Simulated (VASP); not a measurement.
# InP (R3m) in VASP: notebook

The runs below take InP through single point, with r2SCAN.

Program: VASP 6.6.1. These are calculated values, not measurements. Logs are shortened: lines on timing, memory, paths and dates and some standing lists are left out, and cuts for length are marked.

## 1. The cell of the first run

It takes space group R3m (No. 160, trigonal). The conventional cell has a = 4.061 Å, b = 4.061 Å, c = 10.288 Å, α = 90.00°, β = 90.00°, γ = 120.00°. In (site symmetry 3m) is surrounded by 4 P at 2.51 to 2.53 Å. P (site symmetry 3m) has 4 In at 2.51 to 2.53 Å as nearest neighbours.

## 2. Single point, r2SCAN (biaxial strain -2%)

Input file POSCAR:

```
InP
1.0
   -2.0307328940     -1.1724441846      3.4292945535
    2.0307328940     -1.1724441846      3.4292945535
    0.0000000000      2.3448883643      3.4292945552
In P
1 1
Direct
   -0.0020201023     -0.0020201023     -0.0020201023
    0.7520201023      0.7520201023      0.7520201023
```

Input file INCAR.step1:

```
PREC = Accurate ; ENCUT = 520
ISMEAR = 0 ; SIGMA = 0.01
LREAL = F ; LASPH = T
NELM = 60 ; NBANDS = 16
GGA = PE ; ALGO = Normal
EDIFF = 1E-4 ; LWAVE = T
LCHARG = F ; LUSENCCL = F
```

Input file INCAR.step2:

```
PREC = Accurate ; ENCUT = 520
EDIFF = 1E-6 ; ISMEAR = 0
SIGMA = 0.01 ; LREAL = F
LASPH = T ; NELM = 60
ALGO = Normal ; ISIF = 2
LWAVE = F ; LCHARG = T
METAGGA = R2SCAN ; LMIXTAU = T
LELF = T ; LVHAR = T
NBANDS = 16 ; ISTART = 1
LUSENCCL = F
```

Input file KPOINTS:

```
regular mesh
0
Gamma
  6 6 6
```

Potentials or basis: VASP PAW PBE potentials, release 64 (In_d, P).

On the command line:

```console
$ cat potpaw_PBE.64/In_d/POTCAR potpaw_PBE.64/P/POTCAR > POTCAR
$ cp INCAR.step1 INCAR
$ mpirun -np 1 vasp_std > vasp.out
$ cp INCAR.step2 INCAR
$ mpirun -np 1 vasp_std > vasp.out
```

OUTCAR:

```text
PREC = Accurate
   ENCUT = 520
   EDIFF = 1E-6
   ISMEAR = 0
   LREAL = F
   LASPH = T
   NELM = 60
   ISIF = 2
   METAGGA = R2SCAN
   ISTART = 1

 ion  position               nearest neighbor table
   1  0.998  0.998  0.998-   2 2.51   2 2.51   2 2.51   2 2.53
   2  0.752  0.752  0.752-   1 2.51   1 2.51   1 2.51   1 2.53

  LATTYP: Found a trigonal (rhomboedric) cell.
 ALAT       =     4.1543426180
 COS(alpha) =     0.5221066568

  Lattice vectors:

 A1 = (  -2.0307328940,  -1.1724441846,   3.4292945535)
 A2 = (   2.0307328940,  -1.1724441846,   3.4292945535)
 A3 = (   0.0000000000,   2.3448883643,   3.4292945552)

Analysis of symmetry for initial positions (statically):
=====================================================================
 Subroutine PRICEL returns:
 Original cell was already a primitive cell.

 Routine SETGRP: Setting up the symmetry group for a
 trigonal (rhombohedral) supercell.

 Subroutine GETGRP returns: Found  6 space group operations
 (whereof  6 operations were pure point group operations)
 out of a pool of 12 trial point group operations.

The static configuration has the point symmetry C_3v.

Analysis of symmetry for dynamics (positions and initial velocities):
=====================================================================
 Subroutine PRICEL returns:
 Original cell was already a primitive cell.

 Routine SETGRP: Setting up the symmetry group for a
 trigonal (rhombohedral) supercell.

 Subroutine GETGRP returns: Found  6 space group operations
 (whereof  6 operations were pure point group operations)
 out of a pool of 12 trial point group operations.

The dynamic configuration has the point symmetry C_3v.

 Subroutine INISYM returns: Found  6 space group operations
 (whereof  6 operations are pure point group operations),
 and found     1 'primitive' translations

----------------------------------------------------------------------------------------

                                     Primitive cell

  volume of cell :      48.9893

  direct lattice vectors                    reciprocal lattice vectors
    -2.030732894 -1.172444185  3.429294554    -0.246216527 -0.142153178  0.097201721
     2.030732894 -1.172444185  3.429294554     0.246216527 -0.142153178  0.097201721
     0.000000000  2.344888364  3.429294555     0.000000000  0.284306356  0.097201721

  length of vectors
     4.154342618  4.154342618  4.154342618     0.300463440  0.300463440  0.300463440

  position of ions in fractional coordinates (direct lattice)
     0.997979898  0.997979898  0.997979898
     0.752020102  0.752020102  0.752020102

  ion indices of the primitive-cell ions
   primitive index   ion index
                 1           1
                 2           2

----------------------------------------------------------------------------------------

 KPOINTS: regular mesh

Automatic generation of k-mesh.
 Grid dimensions read from file:
 generate k-points for:    6    6    6

 Generating k-lattice:

  Cartesian coordinates                     Fractional coordinates (reciprocal lattice)
    -0.041036088 -0.023692196  0.016200287     0.166666667  0.000000000  0.000000000
     0.041036088 -0.023692196  0.016200287     0.000000000  0.166666667  0.000000000
     0.000000000  0.047384393  0.016200287     0.000000000  0.000000000  0.166666667

  Length of vectors
     0.050077240  0.050077240  0.050077240

  Shift w.r.t. Gamma in fractional coordinates (k-lattice)
     0.000000000  0.000000000  0.000000000

 Subroutine IBZKPT returns following result:
 ===========================================

 Found     32 irreducible k-points:

 Following reciprocal coordinates:
            Coordinates               Weight
  0.000000  0.000000  0.000000      1.000000
  0.166667  0.000000  0.000000      6.000000
  0.333333  0.000000  0.000000      6.000000
  0.500000  0.000000  0.000000      3.000000
  0.166667  0.166667  0.000000      6.000000
  0.333333  0.166667  0.000000     12.000000
[... 16 lines left out ...]
  0.500000  0.500000  0.166667      6.000000
 -0.333333  0.500000  0.166667     12.000000
 [... further k-points ...]
   k-points           NKPTS =     32   k-points in BZ     NKDIM =     32   number of bands    NBANDS=     16
   number of dos      NEDOS =    301   number of ions     NIONS =      2
   total plane-waves  NPLWV =  32768
   dimension x,y,z NGX =    32 NGY =   32 NGZ =   32
   dimension x,y,z NGXF=    64 NGYF=   64 NGZF=   64
   ions per type =               1   1
   NGX,Y,Z   is equivalent  to a cutoff of  12.81, 12.81, 12.81 a.u.
   NGXF,Y,Z  is equivalent  to a cutoff of  25.61, 25.61, 25.61 a.u.
 SYSTEM =  unknown system
   PREC   = accura    normal or accurate (medium, high low for compatibility)
   ISTART =      1    job   : 0-new  1-cont  2-samecut
   ICHARG =      0    charge: 1-file 2-atom 10-const
   ISPIN  =      1    spin polarized calculation?
   LNONCOLLINEAR =      F non collinear calculations
   LSORBIT =      F    spin-orbit coupling
   LASPH  =      T    aspherical Exc in radial PAW
   ENCUT  =  520.0 eV  38.22 Ry    6.18 a.u.   7.72  7.72  7.72*2*pi/ulx,y,z
   NELM   =     60;   NELMIN=  2; NELMDL=  0     # of ELM steps
   EDIFF  = 0.1E-05   stopping-criterion for ELM
   LREAL  =      F    real-space projection
   EDIFFG = 0.1E-04   stopping-criterion for IOM
   NSW    =      0    number of steps for IOM
   IBRION =     -1    ionic relax: 0-MD 1-quasi-New 2-CG
   NFREE  =      0    steps in history (QN), initial steepest desc. (CG)
   ISIF   =      2    stress and relaxation
   ISYM   =      2    0-nonsym 1-usesym 2-fastsym
   POTIM  = 0.5000    time-step for ionic-motion
   TEBEG  =    0.0;   TEEND  =   0.0 temperature during run
   PSTRESS=    0.0 pullay stress
   NELECT =      18.0000    total number of electrons
   NUPDOWN=      -1.0000    fix difference up-down
   EMIN   =  10.00;   EMAX   =-10.00  energy-range for DOS
   EFERMI =   0.00;   METHOD = LEGACY
   ISMEAR =     0;   SIGMA  =   0.01  broadening in eV -4-tet -1-fermi 0-gaus
   EFERMI_NEDOS =   21; number of points for ismear=-14 and -15
   IALGO  =     38    algorithm
   IMIX   =      4    mixing-type and parameters
     AMIX     =   0.40;   BMIX     =  1.00
     AMIX_MAG =   1.60;   BMIX_MAG =  1.00
  volume/ion in A,a.u.               =      24.49       165.30
  Fermi-wavevector in a.u.,A,eV,Ry     =   1.172552  2.215801 18.706343  1.374877
  Thomas-Fermi vector in A             =   2.308979
   LORBIT       =      0    0 simple, 1 ext, 2 COOP (PROOUT), +10 PAW based schemes
   METAGGA = R2SCAN    functional components
   LHFCALC =     F    Hartree Fock is set to
   AEXX    =    0.0000 exact exchange contribution
   IVDW    =     0    specifies the selected vdW correction
   LEPSILON=     F    determine dielectric tensor
   LRPA    =     F    only Hartree local field effects (RPA)
 non-spin polarized calculation
 Gauss-broadening in eV      SIGMA  =   0.01
  energy-cutoff  :      520.00
  volume of cell :       48.99
 maximum number of plane-waves:      1333
   NGX = 15   NGY = 15   NGZ = 15

 number of electron      17.9999996 magnetization

 Free energy of the ion-electron system (eV)
  ---------------------------------------------------
  ext. energy  EPLUGINS =         0.00000000
  ---------------------------------------------------
  free energy    TOTEN  =       -32.24898316 eV

  energy without entropy =      -32.24898316  energy(sigma->0) =      -32.24898316

 E-fermi :   5.4946     XC(G=0): -10.0091

 val. band max:        5.4089335724   @ k =   0.0000   0.0000   0.0000
 cond. band min:       6.6057947944   @ k =   0.0000   0.0000   0.0000
 fundamental gap:      1.1968612219
 Fermi energy:         5.4946289843

 k-point     1 :       0.0000    0.0000    0.0000
  band No.  band energies     occupation
      1      -9.3980      2.00000
      2      -9.3980      2.00000
      3      -9.3954      2.00000
      4      -9.2032      2.00000
      5      -9.2032      2.00000
      6      -6.8728      2.00000
[... 8 lines left out ...]
     15      15.2859      0.00000
     16      15.2859      0.00000

 k-point     2 :       0.1667    0.0000    0.0000
  band No.  band energies     occupation
      1      -9.4413      2.00000
      2      -9.3824      2.00000
      3      -9.3802      2.00000
      4      -9.2037      2.00000
      5      -9.2018      2.00000
      6      -6.5200      2.00000
[... 8 lines left out ...]
     15      14.4814      0.00000
     16      15.4357      0.00000

 k-point     3 :       0.3333    0.0000    0.0000
  band No.  band energies     occupation
      1      -9.5188      2.00000
      2      -9.3574      2.00000
      3      -9.3551      2.00000
      4      -9.1984      2.00000
      5      -9.1922      2.00000
      6      -5.6116      2.00000
[... 8 lines left out ...]
     15      14.8787      0.00000
     16      15.1875      0.00000

 k-point     4 :       0.5000    0.0000    0.0000
  band No.  band energies     occupation
      1      -9.5542      2.00000
      2      -9.3487      2.00000
      3      -9.3463      2.00000
      4      -9.1917      2.00000
      5      -9.1833      2.00000
      6      -4.9266      2.00000
[... 8 lines left out ...]
     15      16.2789      0.00000
     16      16.9378      0.00000

 k-point     5 :       0.1667    0.1667    0.0000
  band No.  band energies     occupation
      1      -9.4658      2.00000
      2      -9.3689      2.00000
      3      -9.3653      2.00000
      4      -9.2160      2.00000
      5      -9.1929      2.00000
      6      -6.4139      2.00000
[... 8 lines left out ...]
     15      15.5451      0.00000
     16      16.6368      0.00000

 k-point     6 :       0.3333    0.1667    0.0000
  band No.  band energies     occupation
      1      -9.5249      2.00000
      2      -9.3479      2.00000
      3      -9.3367      2.00000
      4      -9.2213      2.00000
      5      -9.1844      2.00000
      6      -5.6909      2.00000
[... 8 lines left out ...]
     15      15.8076      0.00000
     16      16.7807      0.00000

 k-point     7 :       0.5000    0.1667    0.0000
  band No.  band energies     occupation
      1      -9.5610      2.00000
      2      -9.3406      2.00000
      3      -9.3250      2.00000
      4      -9.2071      2.00000
      5      -9.1847      2.00000
      6      -4.8110      2.00000
[... 8 lines left out ...]
     15      16.4486      0.00000
     16      17.1331      0.00000

 k-point     8 :      -0.3333    0.1667    0.0000
  band No.  band energies     occupation
      1      -9.5488      2.00000
      2      -9.3432      2.00000
      3      -9.3340      2.00000
      4      -9.2023      2.00000
      5      -9.1920      2.00000
      6      -5.0408      2.00000
[... 8 lines left out ...]
     15      16.1274      0.00000
     16      17.4442      0.00000

 k-point     9 :      -0.1667    0.1667    0.0000
  band No.  band energies     occupation
      1      -9.4954      2.00000
      2      -9.3635      2.00000
      3      -9.3551      2.00000
      4      -9.2109      2.00000
      5      -9.1931      2.00000
      6      -5.9706      2.00000
[... 8 lines left out ...]
     15      15.5460      0.00000
     16      17.1088      0.00000
[... 172 lines left out ...]
 k-point    19 :       0.3333    0.3333    0.1667
  band No.  band energies     occupation
      1      -9.5157      2.00000
      2      -9.3450      2.00000
      3      -9.3437      2.00000
      4      -9.2213      2.00000
      5      -9.1855      2.00000
      6      -5.7403      2.00000
[... 8 lines left out ...]
     15      15.8951      0.00000
     16      16.9668      0.00000

 k-point    20 :       0.5000    0.3333    0.1667
  band No.  band energies     occupation
      1      -9.5584      2.00000
      2      -9.3321      2.00000
      3      -9.3102      2.00000
      4      -9.2263      2.00000
      5      -9.1830      2.00000
      6      -4.9817      2.00000
[... 8 lines left out ...]
     15      16.9990      0.00000
     16      17.6990      0.00000

 k-point    21 :      -0.3333    0.3333    0.1667
  band No.  band energies     occupation
      1      -9.5771      2.00000
      2      -9.3301      2.00000
      3      -9.2965      2.00000
      4      -9.2206      2.00000
      5      -9.1859      2.00000
      6      -4.3998      2.00000
[... 8 lines left out ...]
     15      17.3456      0.00000
     16      17.9759      0.00000

 k-point    22 :      -0.1667    0.3333    0.1667
  band No.  band energies     occupation
      1      -9.5669      2.00000
      2      -9.3302      2.00000
      3      -9.3086      2.00000
      4      -9.2271      2.00000
      5      -9.1804      2.00000
      6      -4.9128      2.00000
[... 8 lines left out ...]
     15      17.4584      0.00000
     16      17.9939      0.00000

 k-point    23 :       0.5000    0.5000    0.1667
  band No.  band energies     occupation
      1      -9.5938      2.00000
      2      -9.2955      2.00000
      3      -9.2940      2.00000
      4      -9.2454      2.00000
      5      -9.1722      2.00000
      6      -4.5424      2.00000
[... 8 lines left out ...]
     15      16.6840      0.00000
     16      17.9795      0.00000

 k-point    24 :      -0.3333    0.5000    0.1667
  band No.  band energies     occupation
      1      -9.5971      2.00000
      2      -9.3102      2.00000
      3      -9.2794      2.00000
      4      -9.2386      2.00000
      5      -9.1770      2.00000
      6      -4.1902      2.00000
[... 8 lines left out ...]
     15      17.2115      0.00000
     16      18.1661      0.00000

 [... further k-points ...]
[... 5 lines left out ...]
  --------------------------------------------------------------------------------------
  -------------------------------------------------------------------------------------
  Total        1.4665357      1.4665357      0.4680185     -0.0000000      0.0000000      0.0000000
  in kB       47.9625421     47.9625421     15.3063821     -0.0000000      0.0000000      0.0000000
  external PRESSURE =      37.0771554 kB  Pullay stress =       0.0000000 kB

 VOLUME and BASIS-vectors are now :
 -----------------------------------------------------------------------------
  energy-cutoff  :      520.00
  volume of cell :       48.99
      direct lattice vectors                 reciprocal lattice vectors
    -2.030732894 -1.172444185  3.429294554    -0.246216527 -0.142153178  0.097201721
     2.030732894 -1.172444185  3.429294554     0.246216527 -0.142153178  0.097201721
     0.000000000  2.344888364  3.429294555     0.000000000  0.284306356  0.097201721

 POSITION                                       TOTAL-FORCE (eV/Angst)
 -----------------------------------------------------------------------------------
      0.00000     -0.00000     10.26710         0.000000     -0.000000      0.003986
      0.00000     -0.00000      7.73670         0.000000      0.000000     -0.003986
 -----------------------------------------------------------------------------------
    total drift:                               -0.000000      0.000000     -0.000546

  FREE ENERGIE OF THE ION-ELECTRON SYSTEM (eV)
  ---------------------------------------------------
  free  energy   TOTEN  =       -32.2489831591 eV

  energy  without entropy=      -32.2489831591  energy(sigma->0) =      -32.24898316
```

Wall time 56 s (1 × NVIDIA H100 80GB with 1 thread of AMD EPYC 7R13 (Zen 3), shared host); peak memory 1.2 GiB.

Results:

```yaml
Free_energy: -32.2490 eV
Pressure: 3.7 GPa
Largest_force: 0.004 eV/Å
Band_gap_on_the_k_mesh: 1.20 eV, direct
```

Forces in eV/Å, atoms in the order of the input:
```
In   0.000  0.000  0.004
P    0.000  0.000 -0.004
```

Caveat: the PAW data sets were made with another functional, which shifts forces and pressure a little; spin-orbit coupling is left out, which moves the levels of the heavy elements.

## 3. Single point, r2SCAN (biaxial strain -0.5%)

Input file POSCAR:

```
InP
1.0
   -2.0618155403     -1.1903897589      3.3951109557
    2.0618155403     -1.1903897589      3.3951109557
    0.0000000000      2.3807795128      3.3951109575
In P
1 1
Direct
   -0.0005203614     -0.0005203614     -0.0005203614
    0.7505203614      0.7505203614      0.7505203614
```

Input file INCAR.step1:

```
SYSTEM = InP
PREC = Accurate
ENCUT = 520
ISMEAR = 0
SIGMA = 0.01
LREAL = .False.
LASPH = .True.
NELM = 100
NBANDS = 16
GGA = PE
ALGO = Normal
EDIFF = 1E-4
LWAVE = .True.
LCHARG = .False.
LUSENCCL = .False.
```

Input file INCAR.step2:

```
SYSTEM = InP
PREC = Accurate
ENCUT = 520
EDIFF = 1E-6
ISMEAR = 0
SIGMA = 0.01
LREAL = .False.
LASPH = .True.
NELM = 100
ALGO = Normal
ISIF = 2
LWAVE = .False.
LCHARG = .False.
METAGGA = R2SCAN
LMIXTAU = .True.
NBANDS = 16
ISTART = 1
LUSENCCL = .False.
```

Input file KPOINTS:

```
regular mesh
0
Gamma
  6 6 6
  0 0 0
```

Potentials or basis: VASP PAW PBE potentials, release 64 (In_d, P).

On the command line:

```console
$ cat potpaw_PBE.64/In_d/POTCAR potpaw_PBE.64/P/POTCAR > POTCAR
$ cp INCAR.step1 INCAR
$ mpirun -np 1 vasp_std > vasp.out
$ cp INCAR.step2 INCAR
$ mpirun -np 1 vasp_std > vasp.out
```

Run time: 84 s. Hardware: 1 × NVIDIA H100 80GB with 1 thread of AMD EPYC 7R13 (Zen 3), shared host; peak memory 1.2 GiB.

Results (log left out):

```
Free energy            : -32.2780 eV
Pressure               : 2.1 GPa
Largest force          : 0.006 eV/Å
Band gap on the k mesh : 1.18 eV, direct
```

Forces in eV/Å, atoms in the order of the input:
```
In   0.000  0.000  0.006
P    0.000  0.000 -0.006
```

Stress tensor (GPa, compression positive):
```
2.34 0.00 0.00
0.00 2.34 0.00
0.00 0.00 1.57
```

Levels at points of the mesh, in eV from the valence-band top:
```tsv
k point	band 7	band 8	band 9	band 10	band 11	band 12
(0.00, 0.00, 0.00)	-0.06	0.00	0.00	1.18	4.36	4.45
(0.50, 0.00, 0.00)	-5.93	-1.07	-1.03	1.83	5.12	5.13
(0.50, 0.50, 0.00)	-5.93	-2.49	-2.42	1.97	2.53	9.90
(0.50, 0.50, 0.50)	-5.97	-1.01	-1.01	1.94	5.18	5.18
```

Caveat: the PAW data sets were made with another functional, which shifts forces and pressure a little; spin-orbit coupling is left out, which moves the levels of the heavy elements.

[end of part 1 of 2]
